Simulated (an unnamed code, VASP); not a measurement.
# Cross-check of Al2O3 (Corundum) between VASP and the unnamed code, part 2 of 2

Wanted: the spread between two codes on one cell, functional and k mesh. Of the first pair: The structure shown is the end of the unnamed-code relaxation below.

VASP 6.6.1 and the unnamed code.

So far. Step 3 (VASP: single point, LDA, cell relaxed in part, pair 1): The run ends at a pressure of -9.23 GPa, with forces up to 0.0082 eV/Å.

## 5. The unnamed code: relaxation, LDA

Level of this step: the unnamed code beside VASP: Kohn-Sham DFT, plane waves, LDA (unnamed code).

This run makes the geometry at which the two programs are then compared. The cell compared in this pair holds 88.20 Å³, against 86.53 Å³ for the pair before.

The structure compared here is the end of the unnamed-code relaxation.

Input file input.yaml:

```yaml
crystal:
  lattice:
    - [2.4096247094, 1.3911974746, 4.3849244975]
    - [-2.4096247094, 1.3911974746, 4.3849244975]
    - [0.0, -2.7823949492, 4.3849244975]
  atoms:
    - { symbol: O, position: [0.5554056469, 0.9445943531, 0.25] }
    - { symbol: O, position: [0.25, 0.5554056469, 0.9445943531] }
    - { symbol: O, position: [0.9445943531, 0.25, 0.5554056469] }
    - { symbol: O, position: [0.4445943531, 0.0554056469, 0.75] }
    - { symbol: O, position: [0.75, 0.4445943531, 0.0554056469] }
    - { symbol: O, position: [0.0554056469, 0.75, 0.4445943531] }
    - { symbol: Al, position: [0.3520388476, 0.3520388476, 0.3520388476] }
    - { symbol: Al, position: [0.1479611524, 0.1479611524, 0.1479611524] }
    - { symbol: Al, position: [0.6479611524, 0.6479611524, 0.6479611524] }
    - { symbol: Al, position: [0.8520388476, 0.8520388476, 0.8520388476] }
kpoints:
  mp_grid: { grid: [6, 6, 6] }
hamiltonian:
  xc: lda
  pseudopotentials: { kind: paw, paw: { folder: soft_1 }, xc_functional: pbe }
scf:
  occupations: { method: fixed }
output:
  forces: true
  stress: true
  eigenvalues: true
relax:
  adjacent_minimum: "off"
  f_tol: 0.001
  max_steps: 60
  cell: { stress_tol: 0.01, fix: [volume] }
```

Started as:

```
> dft run input.yaml --threads 8 --pin off --max-ram 20480MiB --backend cpu --events-out ev --progress --plain --runs-dir out
```

Numbers of over 12 decimals in the logs are rounded to 6 here.

Log:

```text
[...]
Crystal: 10 atoms, lattice volume = 88.197 Å³
Basis set: ecut = 420 eV, 1707 PW (Γ)
Bands: 34, of which v1, the nominal top of the filled ones, is band 24 counted from 1 (23 counted from 0)
Symmetry: 12 space group operations
[...]
k-points: 32 of 216
[...]
- { symbol: O, position: [0.944816, 0.250000, 0.555184] }
    - { symbol: O, position: [0.444816, 0.055184, 0.75] }
    - { symbol: O, position: [0.75, 0.444816, 0.055184] }
    - { symbol: O, position: [0.055184, 0.750000, 0.444816] }
    - { symbol: Al, position: [0.352060, 0.352060, 0.352060] }
    - { symbol: Al, position: [0.147940, 0.147940, 0.147940] }
    - { symbol: Al, position: [0.647940, 0.647940, 0.647940] }
    - { symbol: Al, position: [0.852060, 0.852060, 0.852060] }
[key lines of the parts left out:]
SCF converged after 4 iterations
Free energy (F): -5399.673144 eV
Fermi energy:    6.858265 eV
P = ⅓ Tr σ = -13.3498 GPa (-133.498 kbar)
```

Elapsed: 8.4 s, on 8 threads of Arm Neoverse N1, shared host; peak memory 0.48 GiB.

## 6. VASP: single point, LDA, cell relaxed in part, pair 2

The same cell, functional (in two slightly different forms) and mesh now go to VASP, with its own data sets.

Input file INCAR:

```
SYSTEM = Al2O3
PREC = Accurate
ENCUT = 600
EDIFF = 1E-06
NELM = 120
ISMEAR = 0
SIGMA = 0.01
LREAL = .FALSE.
ALGO = Normal
GGA = PW92
NBANDS = 34
LORBIT = 11
LWAVE = .FALSE.
LCHARG = .FALSE.
ISIF = 2
LASPH = .TRUE.
GGA_COMPAT = .FALSE.
EFERMI = MIDGAP
KPAR = 2
```

Input file POSCAR:

```
Al2O3
1.0
    2.4091422282      1.3909189140      4.3866810192
   -2.4091422282      1.3909189140      4.3866810192
    0.0000000000     -2.7818378280      4.3866810192
O Al
6 4
Direct
    0.5551843757      0.9448156243      0.2500000000
    0.2500000000      0.5551843757      0.9448156243
    0.9448156243      0.2500000000      0.5551843757
    0.4448156243      0.0551843757      0.7500000000
    0.7500000000      0.4448156243      0.0551843757
    0.0551843757      0.7500000000      0.4448156243
    0.3520599788      0.3520599788      0.3520599788
    0.1479400212      0.1479400212      0.1479400212
    0.6479400212      0.6479400212      0.6479400212
    0.8520599788      0.8520599788      0.8520599788
```

Input file KPOINTS:

```
Automatic mesh
0
Gamma
6 6 6
0 0 0
```

The projector-augmented-wave data sets are O and Al (LDA family, release 64).

Started as:

```
> mpirun -np 2 vasp_std
```

Log:

```text
[banner, memory and clock lines left out]
running    2 mpi-ranks, on    1 nodes
[...]
[... a notice as in an earlier step ...]

 LDA part: xc-table for (Slater(with rela. corr.)+PW92), standard interpolation
 POSCAR, INCAR and KPOINTS ok, starting setup
[...]
entering main loop
       N       E                     dE             d eps       ncg     rms          rms(c)
DAV:   1     0.243455556991E+03    0.24346E+03   -0.27475E+04  2176   0.150E+03
DAV:   2    -0.768804564425E+02   -0.32034E+03   -0.30790E+03  2806   0.301E+02
DAV:   3    -0.911800601529E+02   -0.14300E+02   -0.14245E+02  2808   0.656E+01
DAV:   4    -0.912925441899E+02   -0.11248E+00   -0.11241E+00  2728   0.666E+00
[...]
DAV:  10    -0.829967431903E+02   -0.79771E-04   -0.53650E-04  2598   0.147E-01    0.637E-02
DAV:  11    -0.829967171961E+02    0.25994E-04   -0.15525E-04  2646   0.730E-02    0.260E-02
DAV:  12    -0.829967175756E+02   -0.37949E-06   -0.46372E-06  2704   0.144E-02
   1 F= -.82996718E+02 E0= -.82996718E+02  d E =0.000000E+00
```

Parts of OUTCAR (step 6):

```text
  Total       -7.2986301     -7.2986301     -7.3648018      0.0000000     -0.0000000      0.0000000
  in kB     -132.5868267   -132.5868267   -133.7889009      0.0000000     -0.0000000      0.0000000
  external PRESSURE =    -132.9875181 kB  Pullay stress =       0.0000000 kB

 POSITION                                       TOTAL-FORCE (eV/Angst)
 -----------------------------------------------------------------------------------
     -0.93868      1.39092      7.67669        -0.007625     -0.000000      0.000000
     -0.73523     -1.50838      7.67669         0.003812     -0.006603      0.000000
      1.67391      0.11746      7.67669         0.003812      0.006603      0.000000
      0.93868     -1.39092      5.48335         0.007625      0.000000     -0.000000
      0.73523      1.50838      5.48335        -0.003812      0.006603      0.000000
     -1.67391     -0.11746      5.48335        -0.003812     -0.006603      0.000000
      0.00000      0.00000      4.63312         0.000000      0.000000     -0.002780
      0.00000      0.00000      1.94690         0.000000      0.000000      0.002780
      0.00000      0.00000      8.52692         0.000000      0.000000      0.002780
      0.00000      0.00000     11.21315         0.000000      0.000000     -0.002780
 -----------------------------------------------------------------------------------
    total drift:                               -0.000000      0.000000     -0.000000

  FREE ENERGIE OF THE ION-ELECTRON SYSTEM (eV)
  ---------------------------------------------------
  free  energy   TOTEN  =       -82.9967175756 eV

  energy  without entropy=      -82.9967175756  energy(sigma->0) =      -82.99671758

[... 1 part as in an earlier step ...]

[... 2 further parts left out ...]
[key lines of the parts left out:]
E-fermi :   8.2555
```

The run ends at a pressure of -13.30 GPa, with forces up to 0.0076 eV/Å.

## 7. Side by side

Both answers:

```
              quantity  unnamed   VASP  difference
        pressure (GPa)  -13.35  -13.30       -0.05
gap on the k mesh (eV)   5.736   5.746      -0.010
```

The largest component of a force difference here is 8 meV/Å. A gap on the mesh is an upper bound, since the band edges may lie between its points.

## 8. The unnamed code: relaxation, LDA

The two programs are compared at the cell with which this relaxation starts, whose forces are those of its first step. The cell compared in this pair holds 82.37 Å³, against 88.20 Å³ for the pair before.

The structure compared here is the start of the unnamed-code relaxation; VASP solves that cell, so the two are compared at the walk's first step.

input.yaml, the sections that differ from step 5:

```yaml
crystal:
  lattice:
    - [2.3594799871, 1.3622464057, 4.2712763304]
    - [-2.3594799871, 1.3622464057, 4.2712763304]
    - [0.0, -2.7244928113, 4.2712763304]
  atoms:
    - { symbol: O, position: [0.5569951896, 0.9430048104, 0.25] }
    - { symbol: O, position: [0.25, 0.5569951896, 0.9430048104] }
    - { symbol: O, position: [0.9430048104, 0.25, 0.5569951896] }
    - { symbol: O, position: [0.4430048104, 0.0569951896, 0.75] }
    - { symbol: O, position: [0.75, 0.4430048104, 0.0569951896] }
    - { symbol: O, position: [0.0569951896, 0.75, 0.4430048104] }
    - { symbol: Al, position: [0.3517506117, 0.3517506117, 0.3517506117] }
    - { symbol: Al, position: [0.1482493883, 0.1482493883, 0.1482493883] }
    - { symbol: Al, position: [0.6482493883, 0.6482493883, 0.6482493883] }
    - { symbol: Al, position: [0.8517506117, 0.8517506117, 0.8517506117] }
# kpoints, hamiltonian, scf, output, relax: as in step 5
```

Started as:

```
> dft run input.yaml --threads 8 --pin off --max-ram 20480MiB --backend cpu --events-out ev --progress --plain --runs-dir out
```

Log:

```text
[...]
Crystal: 10 atoms, lattice volume = 82.372 Å³
Basis set: ecut = 420 eV, 1593 PW (Γ)
Bands: 34, of which v1, the nominal top of the filled ones, is band 24 counted from 1 (23 counted from 0)
Symmetry: 12 space group operations
[...]
k-points: 32 of 216
[...]
- { symbol: O, position: [0.944059, 0.25, 0.555941] }
    - { symbol: O, position: [0.444059, 0.055941, 0.750000] }
    - { symbol: O, position: [0.750000, 0.444059, 0.055941] }
    - { symbol: O, position: [0.055941, 0.75, 0.444059] }
    - { symbol: Al, position: [0.351963, 0.351963, 0.351963] }
    - { symbol: Al, position: [0.148037, 0.148037, 0.148037] }
    - { symbol: Al, position: [0.648037, 0.648037, 0.648037] }
    - { symbol: Al, position: [0.851963, 0.851963, 0.851963] }
[key lines of the parts left out:]
SCF converged after 4 iterations
Free energy (F): -5399.884681 eV
Fermi energy:    7.767365 eV
P = ⅓ Tr σ = 2.6325 GPa (26.325 kbar)
```

Wall time 11 s (8 threads of Arm Neoverse N1, shared host); peak memory 0.48 GiB.

## 9. VASP: single point, LDA, start cell, pair 3

The same cell, functional (in two slightly different forms) and mesh now go to VASP, with its own data sets.

INCAR: that of step 6 with these lines changed.

```diff
@@ -2,3 +2,3 @@
 PREC = Accurate
-ENCUT = 600
+ENCUT = 520
 EDIFF = 1E-06
```

Input file POSCAR:

```
Al2O3
1.0
    2.3594800000      1.3622460000      4.2712760000
   -2.3594800000      1.3622460000      4.2712760000
    0.0000000000     -2.7244930000      4.2712760000
O Al
6 4
Direct
    0.5569951613      0.9430048387      0.2499998709
    0.2500000000      0.5569951613      0.9430047096
    0.9430048387      0.2500000000      0.5569950322
    0.4430048387      0.0569951613      0.7499998709
    0.7500000000      0.4430048387      0.0569950322
    0.0569951613      0.7500000000      0.4430047096
    0.3517506244      0.3517506244      0.3517504953
    0.1482493756      0.1482493756      0.1482492465
    0.6482493756      0.6482493756      0.6482492465
    0.8517506244      0.8517506244      0.8517504953
```

KPOINTS is that of step 6.

Started as:

```
> mpirun -np 2 vasp_std
```

Log:

```text
[... set-up lines as in an earlier step ...]
 entering main loop
       N       E                     dE             d eps       ncg     rms          rms(c)
DAV:   1     0.216603467262E+03    0.21660E+03   -0.25612E+04  2176   0.135E+03
DAV:   2    -0.794893475553E+02   -0.29609E+03   -0.28696E+03  2764   0.293E+02
DAV:   3    -0.916287627912E+02   -0.12139E+02   -0.12105E+02  2790   0.604E+01
DAV:   4    -0.917141985702E+02   -0.85436E-01   -0.85388E-01  2688   0.589E+00
[...]
DAV:  10    -0.831532453082E+02   -0.52877E-04   -0.46913E-04  2596   0.134E-01    0.638E-02
DAV:  11    -0.831532295298E+02    0.15778E-04   -0.11882E-04  2692   0.645E-02    0.259E-02
DAV:  12    -0.831532296070E+02   -0.77194E-07   -0.34293E-06  2538   0.127E-02
   1 F= -.83153230E+02 E0= -.83153230E+02  d E =0.000000E+00
```

Parts of OUTCAR (step 9):

```text
  Total        1.3479348      1.3479347      2.2524571      0.0000000     -0.0000002      0.0000000
  in kB       26.2179449     26.2179418     43.8113134      0.0000000     -0.0000034      0.0000000
  external PRESSURE =      32.0824000 kB  Pullay stress =       0.0000000 kB

 POSITION                                       TOTAL-FORCE (eV/Angst)
 -----------------------------------------------------------------------------------
     -0.91078      1.36225      7.47473        -0.123992     -0.000000     -0.000000
     -0.72435     -1.46988      7.47473         0.061996     -0.107380     -0.000000
      1.63513      0.10764      7.47473         0.061996      0.107380     -0.000000
      0.91078     -1.36225      5.33909         0.123992     -0.000000     -0.000000
      0.72435      1.46988      5.33909        -0.061996      0.107380     -0.000000
     -1.63513     -0.10764      5.33909        -0.061996     -0.107380     -0.000000
      0.00000     -0.00000      4.50727         0.000000     -0.000000      0.054429
      0.00000      0.00000      1.89964         0.000000      0.000000     -0.054429
      0.00000     -0.00000      8.30656         0.000000      0.000000     -0.054429
      0.00000     -0.00000     10.91419         0.000000     -0.000000      0.054429
 -----------------------------------------------------------------------------------
    total drift:                                0.000017     -0.001174      0.001862

  FREE ENERGIE OF THE ION-ELECTRON SYSTEM (eV)
  ---------------------------------------------------
  free  energy   TOTEN  =       -83.1532296070 eV

  energy  without entropy=      -83.1532296070  energy(sigma->0) =      -83.15322961

[... 1 part as in an earlier step ...]

[... 2 further parts left out ...]
[key lines of the parts left out:]
E-fermi :   9.4979
```

The run ends at a pressure of 3.21 GPa, with forces up to 0.12 eV/Å.

## 10. Comparison

What differs besides the data sets and the points named for the pairs above, as far as they apply: the cutoff is 420 eV in the unnamed code and 520 eV in VASP. Total energies have different zeros and are not compared.

Forces (eV/Å; atoms numbered as in POSCAR):

```
atom        unnamed x, y, z           VASP x, y, z
  O1   -0.118, 0.000, 0.000   -0.124, 0.000, 0.000
  O2   0.059, -0.102, 0.000   0.062, -0.107, 0.000
  O3    0.059, 0.102, 0.000    0.062, 0.107, 0.000
  O4    0.118, 0.000, 0.000    0.124, 0.000, 0.000
  O5   -0.059, 0.102, 0.000   -0.062, 0.107, 0.000
  O6  -0.059, -0.102, 0.000  -0.062, -0.107, 0.000
 Al7    0.000, 0.000, 0.056    0.000, 0.000, 0.054
 Al8   0.000, 0.000, -0.056   0.000, 0.000, -0.054
 Al9   0.000, 0.000, -0.056   0.000, 0.000, -0.054
Al10    0.000, 0.000, 0.056    0.000, 0.000, 0.054
```

The forces differ by 2.6 meV/Å r.m.s., which is 4.4 % of the r.m.s. force of 0.059 eV/Å (both taken over all components).

## 11. Results

```yaml
difference_in_gap_on_the_k_mesh_single_point_lda_cell_relaxed_in_part_pair_1: -0.011 eV
difference_in_gap_on_the_k_mesh_single_point_lda_cell_relaxed_in_part_pair_2: -0.010 eV
r_m_s_force_difference_single_point_lda_start_cell_pair_3: 2.6 meV/Å
```

The r.m.s. force difference is 2.6 meV/Å (single point, LDA, start cell, pair 3), within the 12 meV/Å picked in this series as the mark of a large difference. 13 further pairs of this series are not shown here. How closely two codes agree says nothing of how well the functional describes the real material.

[Lines on the potential files, build, host, timing and source positions are cut from VASP's logs without a mark.]

[Logs are printed without paths, hosts, clocks, repeated set-up lines and the standing remarks that a program may print on its own settings, such as how far it seeks lower states.]

[Hosts, paths, dates, database ids (printed as entryN), source tags and the programs' standing remarks are cut or masked in the printed files.]

[VASP runs that did not converge can be left out without a line of their own.]
